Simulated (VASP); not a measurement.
# ZrAu (P4/mmm) in VASP: settings compared

The runs below take ZrAu through single point, with LDA, PBEsol.

All numbers are computed with VASP 6.6.1; they aren't measurements. Logs are shortened: lines on timing, memory, paths and dates and some standing lists are left out, and cuts for length are marked.

### Step 1. The cell of the first run

The structure is tetragonal, space group P4/mmm (No. 123). Conventional cell: a = 3.249 Å, b = 3.249 Å, c = 4.021 Å, α = 90.00°, β = 90.00°, γ = 90.00°. Zr (site symmetry 4/mmm) has 8 Au at 3.05 Å and 6 Zr at 3.25 to 4.02 Å within 4.1 Å. Au (site symmetry 4/mmm) has 8 Zr at 3.05 Å and 6 Au at 3.25 to 4.02 Å within 4.1 Å.

### Step 2. Single point, LDA

Input file INCAR:

```
SYSTEM = ZrAu
ALGO = Normal ; EDIFF = 1E-6
ENCUT = 500 ; GGA = CA
GGA_COMPAT = .FALSE. ; ISIF = 2
ISMEAR = 0 ; LASPH = .TRUE.
LCHARG = .FALSE. ; LREAL = .FALSE.
LWAVE = .FALSE. ; NBANDS = 18
NELM = 120 ; PREC = Accurate
SIGMA = 0.1
```

Input file KPOINTS:

```
k-points
0
G
  14 14 12
  0 0 0
```

Input file POSCAR:

```
ZrAu
1.0
    3.2493556572      0.0000000000      0.0000000000
    0.0000000000      3.2493556572      0.0000000000
    0.0000000000      0.0000000000      4.0211241508
Zr Au
1 1
Direct
    0.0000000000      0.0000000000      0.0000000000
    0.5000000000      0.5000000000      0.5000000000
```

Potentials or basis: VASP PAW LDA potentials, release 64 (Zr_sv, Au).

Launch:

```bash
> cat potpaw_LDA.64/Zr_sv/POTCAR potpaw_LDA.64/Au/POTCAR > POTCAR
> mpirun -np 1 vasp_std > vasp.out
```

OUTCAR:

```text
SYSTEM = ZrAu
   EDIFF = 1E-6
   ENCUT = 500
   GGA = CA
   ISIF = 2
   ISMEAR = 0
   LASPH = .TRUE.
   LREAL = .FALSE.
   NELM = 120
   PREC = Accurate

 ion  position               nearest neighbor table
   1  0.000  0.000  0.000-   2 3.05   2 3.05   2 3.05   2 3.05   2 3.05   2 3.05   2 3.05   2 3.05

   2  0.500  0.500  0.500-   1 3.05   1 3.05   1 3.05   1 3.05   1 3.05   1 3.05   1 3.05   1 3.05

  LATTYP: Found a simple tetragonal cell.
 ALAT       =     3.2493556572
 C/A-ratio  =     1.2375143182

  Lattice vectors:

 A1 = (   3.2493556572,   0.0000000000,   0.0000000000)
 A2 = (   0.0000000000,   3.2493556572,   0.0000000000)
 A3 = (   0.0000000000,   0.0000000000,   4.0211241508)

Analysis of symmetry for initial positions (statically):
=====================================================================
 Subroutine PRICEL returns:
 Original cell was already a primitive cell.

 Routine SETGRP: Setting up the symmetry group for a
 simple tetragonal supercell.

 Subroutine GETGRP returns: Found 16 space group operations
 (whereof 16 operations were pure point group operations)
 out of a pool of 16 trial point group operations.

The static configuration has the point symmetry D_4h.

Analysis of symmetry for dynamics (positions and initial velocities):
=====================================================================
 Subroutine PRICEL returns:
 Original cell was already a primitive cell.

 Routine SETGRP: Setting up the symmetry group for a
 simple tetragonal supercell.

 Subroutine GETGRP returns: Found 16 space group operations
 (whereof 16 operations were pure point group operations)
 out of a pool of 16 trial point group operations.

The dynamic configuration has the point symmetry D_4h.

 Subroutine INISYM returns: Found 16 space group operations
 (whereof 16 operations are pure point group operations),
 and found     1 'primitive' translations

----------------------------------------------------------------------------------------

                                     Primitive cell

  volume of cell :      42.4563

  direct lattice vectors                    reciprocal lattice vectors
     3.249355657  0.000000000  0.000000000     0.307753323  0.000000000  0.000000000
     0.000000000  3.249355657  0.000000000     0.000000000  0.307753323  0.000000000
     0.000000000  0.000000000  4.021124151     0.000000000  0.000000000  0.248686676

  length of vectors
     3.249355657  3.249355657  4.021124151     0.307753323  0.307753323  0.248686676

  position of ions in fractional coordinates (direct lattice)
     0.000000000  0.000000000  0.000000000
     0.500000000  0.500000000  0.500000000

  ion indices of the primitive-cell ions
   primitive index   ion index
                 1           1
                 2           2

----------------------------------------------------------------------------------------

 KPOINTS: k-points

Automatic generation of k-mesh.
 Grid dimensions read from file:
 generate k-points for:   14   14   12

 Generating k-lattice:

  Cartesian coordinates                     Fractional coordinates (reciprocal lattice)
     0.021982380  0.000000000  0.000000000     0.071428571  0.000000000  0.000000000
     0.000000000  0.021982380  0.000000000     0.000000000  0.071428571  0.000000000
     0.000000000  0.000000000  0.020723890     0.000000000  0.000000000  0.083333333

  Length of vectors
     0.021982380  0.021982380  0.020723890

  Shift w.r.t. Gamma in fractional coordinates (k-lattice)
     0.000000000  0.000000000  0.000000000

 Subroutine IBZKPT returns following result:
 ===========================================

 Found    252 irreducible k-points:

 Following reciprocal coordinates:
            Coordinates               Weight
  0.000000  0.000000  0.000000      1.000000
  0.071429  0.000000  0.000000      4.000000
  0.142857  0.000000  0.000000      4.000000
  0.214286  0.000000  0.000000      4.000000
  0.285714  0.000000  0.000000      4.000000
  0.357143  0.000000  0.000000      4.000000
[... 16 lines left out ...]
  0.285714  0.214286  0.000000      8.000000
  0.357143  0.214286  0.000000      8.000000
 [... further k-points ...]
   k-points           NKPTS =    252   k-points in BZ     NKDIM =    252   number of bands    NBANDS=     18
   number of dos      NEDOS =    301   number of ions     NIONS =      2
   total plane-waves  NPLWV =  17280
   dimension x,y,z NGX =    24 NGY =   24 NGZ =   30
   dimension x,y,z NGXF=    48 NGYF=   48 NGZF=   60
   ions per type =               1   1
   NGX,Y,Z   is equivalent  to a cutoff of  12.28, 12.28, 12.40 a.u.
   NGXF,Y,Z  is equivalent  to a cutoff of  24.56, 24.56, 24.81 a.u.
 SYSTEM =  ZrAu
   PREC   = accura    normal or accurate (medium, high low for compatibility)
   ISTART =      0    job   : 0-new  1-cont  2-samecut
   ICHARG =      2    charge: 1-file 2-atom 10-const
   ISPIN  =      1    spin polarized calculation?
   LNONCOLLINEAR =      F non collinear calculations
   LSORBIT =      F    spin-orbit coupling
   LASPH  =      T    aspherical Exc in radial PAW
   ENCUT  =  500.0 eV  36.75 Ry    6.06 a.u.   5.92  5.92  7.33*2*pi/ulx,y,z
   NELM   =    120;   NELMIN=  2; NELMDL= -5     # of ELM steps
   EDIFF  = 0.1E-05   stopping-criterion for ELM
   LREAL  =      F    real-space projection
   EDIFFG = 0.1E-04   stopping-criterion for IOM
   NSW    =      0    number of steps for IOM
   IBRION =     -1    ionic relax: 0-MD 1-quasi-New 2-CG
   NFREE  =      0    steps in history (QN), initial steepest desc. (CG)
   ISIF   =      2    stress and relaxation
   ISYM   =      2    0-nonsym 1-usesym 2-fastsym
   POTIM  = 0.5000    time-step for ionic-motion
   TEBEG  =    0.0;   TEEND  =   0.0 temperature during run
   PSTRESS=    0.0 pullay stress
   NELECT =      23.0000    total number of electrons
   NUPDOWN=      -1.0000    fix difference up-down
   EMIN   =  10.00;   EMAX   =-10.00  energy-range for DOS
   EFERMI =   0.00;   METHOD = LEGACY
   ISMEAR =     0;   SIGMA  =   0.10  broadening in eV -4-tet -1-fermi 0-gaus
   EFERMI_NEDOS =   21; number of points for ismear=-14 and -15
   IALGO  =     38    algorithm
   IMIX   =      4    mixing-type and parameters
     AMIX     =   0.40;   BMIX     =  1.00
     AMIX_MAG =   1.60;   BMIX_MAG =  1.00
  volume/ion in A,a.u.               =      21.23       143.25
  Fermi-wavevector in a.u.,A,eV,Ry     =   1.334556  2.521945 24.232514  1.781040
  Thomas-Fermi vector in A             =   2.463328
   LORBIT       =      0    0 simple, 1 ext, 2 COOP (PROOUT), +10 PAW based schemes
   GGA     = CA    functional components
   LHFCALC =     F    Hartree Fock is set to
   AEXX    =    0.0000 exact exchange contribution
   IVDW    =     0    specifies the selected vdW correction
   LEPSILON=     F    determine dielectric tensor
   LRPA    =     F    only Hartree local field effects (RPA)
 non-spin polarized calculation
 Gauss-broadening in eV      SIGMA  =   0.10
  energy-cutoff  :      500.00
  volume of cell :       42.46
 maximum number of plane-waves:      1104
 NGX is ok and might be reduce to    24
   NGX = 11   NGY = 11   NGZ = 15

 number of electron      22.9999999 magnetization

 Free energy of the ion-electron system (eV)
  ---------------------------------------------------
  ext. energy  EPLUGINS =         0.00000000
  ---------------------------------------------------
  free energy    TOTEN  =       -14.55641803 eV

  energy without entropy =      -14.54230193  energy(sigma->0) =      -14.54935998

 E-fermi :   8.5505     XC(G=0): -11.7582

 val. band max:        8.5459528357   @ k =   0.2857   0.2143   0.1667
 cond. band min:       8.5556406439   @ k =   0.3571   0.0714   0.0833
 fundamental gap:      0.0096878083
 Fermi energy:         8.5504567979

 k-point     1 :       0.0000    0.0000    0.0000
  band No.  band energies     occupation
      1     -40.5031      2.00000
      2     -18.7019      2.00000
      3     -18.3764      2.00000
      4     -18.3764      2.00000
      5       0.8213      2.00000
      6       2.9010      2.00000
[... 10 lines left out ...]
     17      16.3289      0.00000
     18      16.3289      0.00000

 k-point     2 :       0.0714    0.0000    0.0000
  band No.  band energies     occupation
      1     -40.5011      2.00000
      2     -18.6998      2.00000
      3     -18.4001      2.00000
      4     -18.3745      2.00000
      5       0.9188      2.00000
      6       2.9399      2.00000
[... 10 lines left out ...]
     17      15.6780      0.00000
     18      16.6247      0.00000

 k-point     3 :       0.1429    0.0000    0.0000
  band No.  band energies     occupation
      1     -40.4955      2.00000
      2     -18.6940      2.00000
      3     -18.4661      2.00000
      4     -18.3692      2.00000
      5       1.2034      2.00000
      6       3.0278      2.00000
[... 10 lines left out ...]
     17      14.5050      0.00000
     18      17.3792      0.00000

 k-point     4 :       0.2143    0.0000    0.0000
  band No.  band energies     occupation
      1     -40.4875      2.00000
      2     -18.6856      2.00000
      3     -18.5601      2.00000
      4     -18.3616      2.00000
      5       1.6477      2.00000
      6       3.1541      2.00000
[... 375 lines left out ...]
      4     -18.5324      2.00000
      5       2.3561      2.00000
      6       3.4404      2.00000
[... 10 lines left out ...]
     17      14.9792      0.00000
     18      16.1754      0.00000

 k-point    23 :       0.2857    0.2143    0.0000
  band No.  band energies     occupation
      1     -40.4633      2.00000
      2     -18.6574      2.00000
      3     -18.6409      2.00000
      4     -18.5285      2.00000
      5       2.7498      2.00000
      6       3.5119      2.00000
[... 10 lines left out ...]
     17      15.6269      0.00000
     18      16.9004      0.00000

 k-point    24 :       0.3571    0.2143    0.0000
  band No.  band energies     occupation
      1     -40.4553      2.00000
      2     -18.7292      2.00000
      3     -18.6481      2.00000
      4     -18.5186      2.00000
      5       3.0649      2.00000
      6       3.5334      2.00000
[... 10 lines left out ...]
     17      16.2910      0.00000
     18      17.7163      0.00000

 [... further k-points ...]

------------------------ aborting loop because EDIFF is reached ----------------------------------------

  FORCE on cell =-STRESS in cart. coord.  units (eV):
  Direction    XX          YY          ZZ          XY          YZ          ZX
  --------------------------------------------------------------------------------------
  -------------------------------------------------------------------------------------
  Total       -4.0498863     -4.0498863     -3.9346956      0.0000000     -0.0000000      0.0000000
  in kB     -152.8309917   -152.8309917   -148.4840285      0.0000000     -0.0000000      0.0000000
  external PRESSURE =    -151.3820039 kB  Pullay stress =       0.0000000 kB

 VOLUME and BASIS-vectors are now :
 -----------------------------------------------------------------------------
  energy-cutoff  :      500.00
  volume of cell :       42.46
      direct lattice vectors                 reciprocal lattice vectors
     3.249355657  0.000000000  0.000000000     0.307753323  0.000000000  0.000000000
     0.000000000  3.249355657  0.000000000     0.000000000  0.307753323  0.000000000
     0.000000000  0.000000000  4.021124151     0.000000000  0.000000000  0.248686676

 POSITION                                       TOTAL-FORCE (eV/Angst)
 -----------------------------------------------------------------------------------
      0.00000      0.00000      0.00000         0.000000      0.000000      0.000000
      1.62468      1.62468      2.01056         0.000000      0.000000      0.000000
 -----------------------------------------------------------------------------------
    total drift:                                0.000000      0.000000     -0.000000

  FREE ENERGIE OF THE ION-ELECTRON SYSTEM (eV)
  ---------------------------------------------------
  free  energy   TOTEN  =       -14.5564180284 eV

  energy  without entropy=      -14.5423019329  energy(sigma->0) =      -14.54935998
```

Run time: 2.2 min. Hardware: 1 thread of Intel Xeon 8259CL, shared host; peak memory 0.29 GiB.

Results:

```yaml
Free_energy: -14.5564 eV
Pressure: -15.1 GPa
Band_gap_on_the_k_mesh: zero (an odd number of electrons rules out a gap without spin polarisation)
```

Levels at points of the mesh, in eV from the Fermi level:
| k point | band 8 | band 9 | band 10 | band 11 | band 12 | band 13 | band 14 | band 15 | band 16 | band 17 |
| --- | --- | --- | --- | --- | --- | --- | --- | --- | --- | --- |
| (0.00, 0.00, 0.00) | -4.29 | -4.29 | -3.72 | -0.40 | 0.39 | 3.11 | 3.26 | 3.26 | 3.75 | 7.78 |
| (0.50, 0.00, 0.00) | -4.25 | -3.99 | -3.23 | -1.83 | -0.73 | -0.60 | 1.35 | 2.69 | 5.44 | 8.88 |
| (0.50, 0.50, 0.00) | -5.38 | -2.96 | -1.49 | 1.01 | 1.01 | 2.17 | 2.43 | 2.43 | 4.93 | 5.88 |
| (0.00, 0.00, 0.50) | -4.14 | -3.97 | -3.76 | -3.65 | -1.11 | 1.57 | 1.57 | 1.95 | 3.51 | 12.09 |
| (0.50, 0.00, 0.50) | -4.40 | -4.05 | -2.27 | -0.30 | 0.05 | 0.30 | 2.60 | 3.25 | 3.39 | 5.92 |
| (0.50, 0.50, 0.50) | -3.76 | -2.96 | -2.36 | -1.76 | -1.76 | 1.29 | 2.94 | 4.95 | 7.12 | 7.12 |

Caveat: the cell stands under tension; spin-orbit coupling is left out, which moves the levels of the heavy elements.

### Step 3. Single point, PBEsol (strained)

Input file INCAR:

```
SYSTEM = ZrAu
  PREC = Accurate
  ENCUT = 500
  EDIFF = 1E-6
  ISMEAR = 0
  SIGMA = 0.1
  LREAL = .FALSE.
  LASPH = .TRUE.
  NELM = 120
  ALGO = Normal
  ISIF = 2
  LWAVE = .FALSE.
  LCHARG = .TRUE.
  GGA = PS
  LELF = .TRUE.
  LVHAR = .TRUE.
  NBANDS = 18
  GGA_COMPAT = .FALSE.
```

Input file KPOINTS:

```
Automatic mesh
0
G
  14 14 12
  0 0 0
```

Input file POSCAR:

```
ZrAu
1.0
    3.2334007524      0.0000000000      0.0000000000
    0.0000000000      3.2334007524      0.0000000000
    0.0000000000      0.0000000000      4.0601428918
Zr Au
1 1
Direct
    0.0000000000      0.0000000000      0.0000000000
    0.5000000000      0.5000000000      0.5000000000
```

Potentials or basis: VASP PAW PBE potentials, release 64 (Zr_sv, Au).

Launch:

```bash
> cat potpaw_PBE.64/Zr_sv/POTCAR potpaw_PBE.64/Au/POTCAR > POTCAR
> mpirun -np 1 vasp_std > vasp.out
```

Wall time 2.5 min (1 thread of Intel Xeon 8259CL, shared host); peak memory 0.3 GiB.

The run converged. Its results:

- Free energy: -13.8888 eV
- Pressure: -12.5 GPa
- Band gap on the k mesh: zero (an odd number of electrons rules out a gap without spin polarisation)

Stress tensor (GPa, compression positive):
```
-12.64   0.00   0.00
  0.00 -12.64   0.00
  0.00   0.00 -12.32
```

Levels at points of the mesh, in eV from the Fermi level:
| k point | band 10 | band 11 | band 12 | band 13 | band 14 | band 15 |
| --- | --- | --- | --- | --- | --- | --- |
| (0.00, 0.00, 0.00) | -3.66 | -0.44 | 0.37 | 2.92 | 3.31 | 3.31 |
| (0.50, 0.00, 0.00) | -3.22 | -1.76 | -0.79 | -0.58 | 1.43 | 2.76 |
| (0.50, 0.50, 0.00) | -1.42 | 1.04 | 1.04 | 2.27 | 2.42 | 2.42 |
| (0.00, 0.00, 0.50) | -3.80 | -3.60 | -1.12 | 1.67 | 1.67 | 1.87 |
| (0.50, 0.00, 0.50) | -2.20 | -0.36 | 0.01 | 0.26 | 2.61 | 3.31 |
| (0.50, 0.50, 0.50) | -2.38 | -1.73 | -1.73 | 1.39 | 2.93 | 5.06 |

Caveat: the cell differs from its parent crystal (strained); the cell stands under tension; the PAW data sets were made with another functional, which shifts forces and pressure a little; spin-orbit coupling is left out, which moves the levels of the heavy elements.
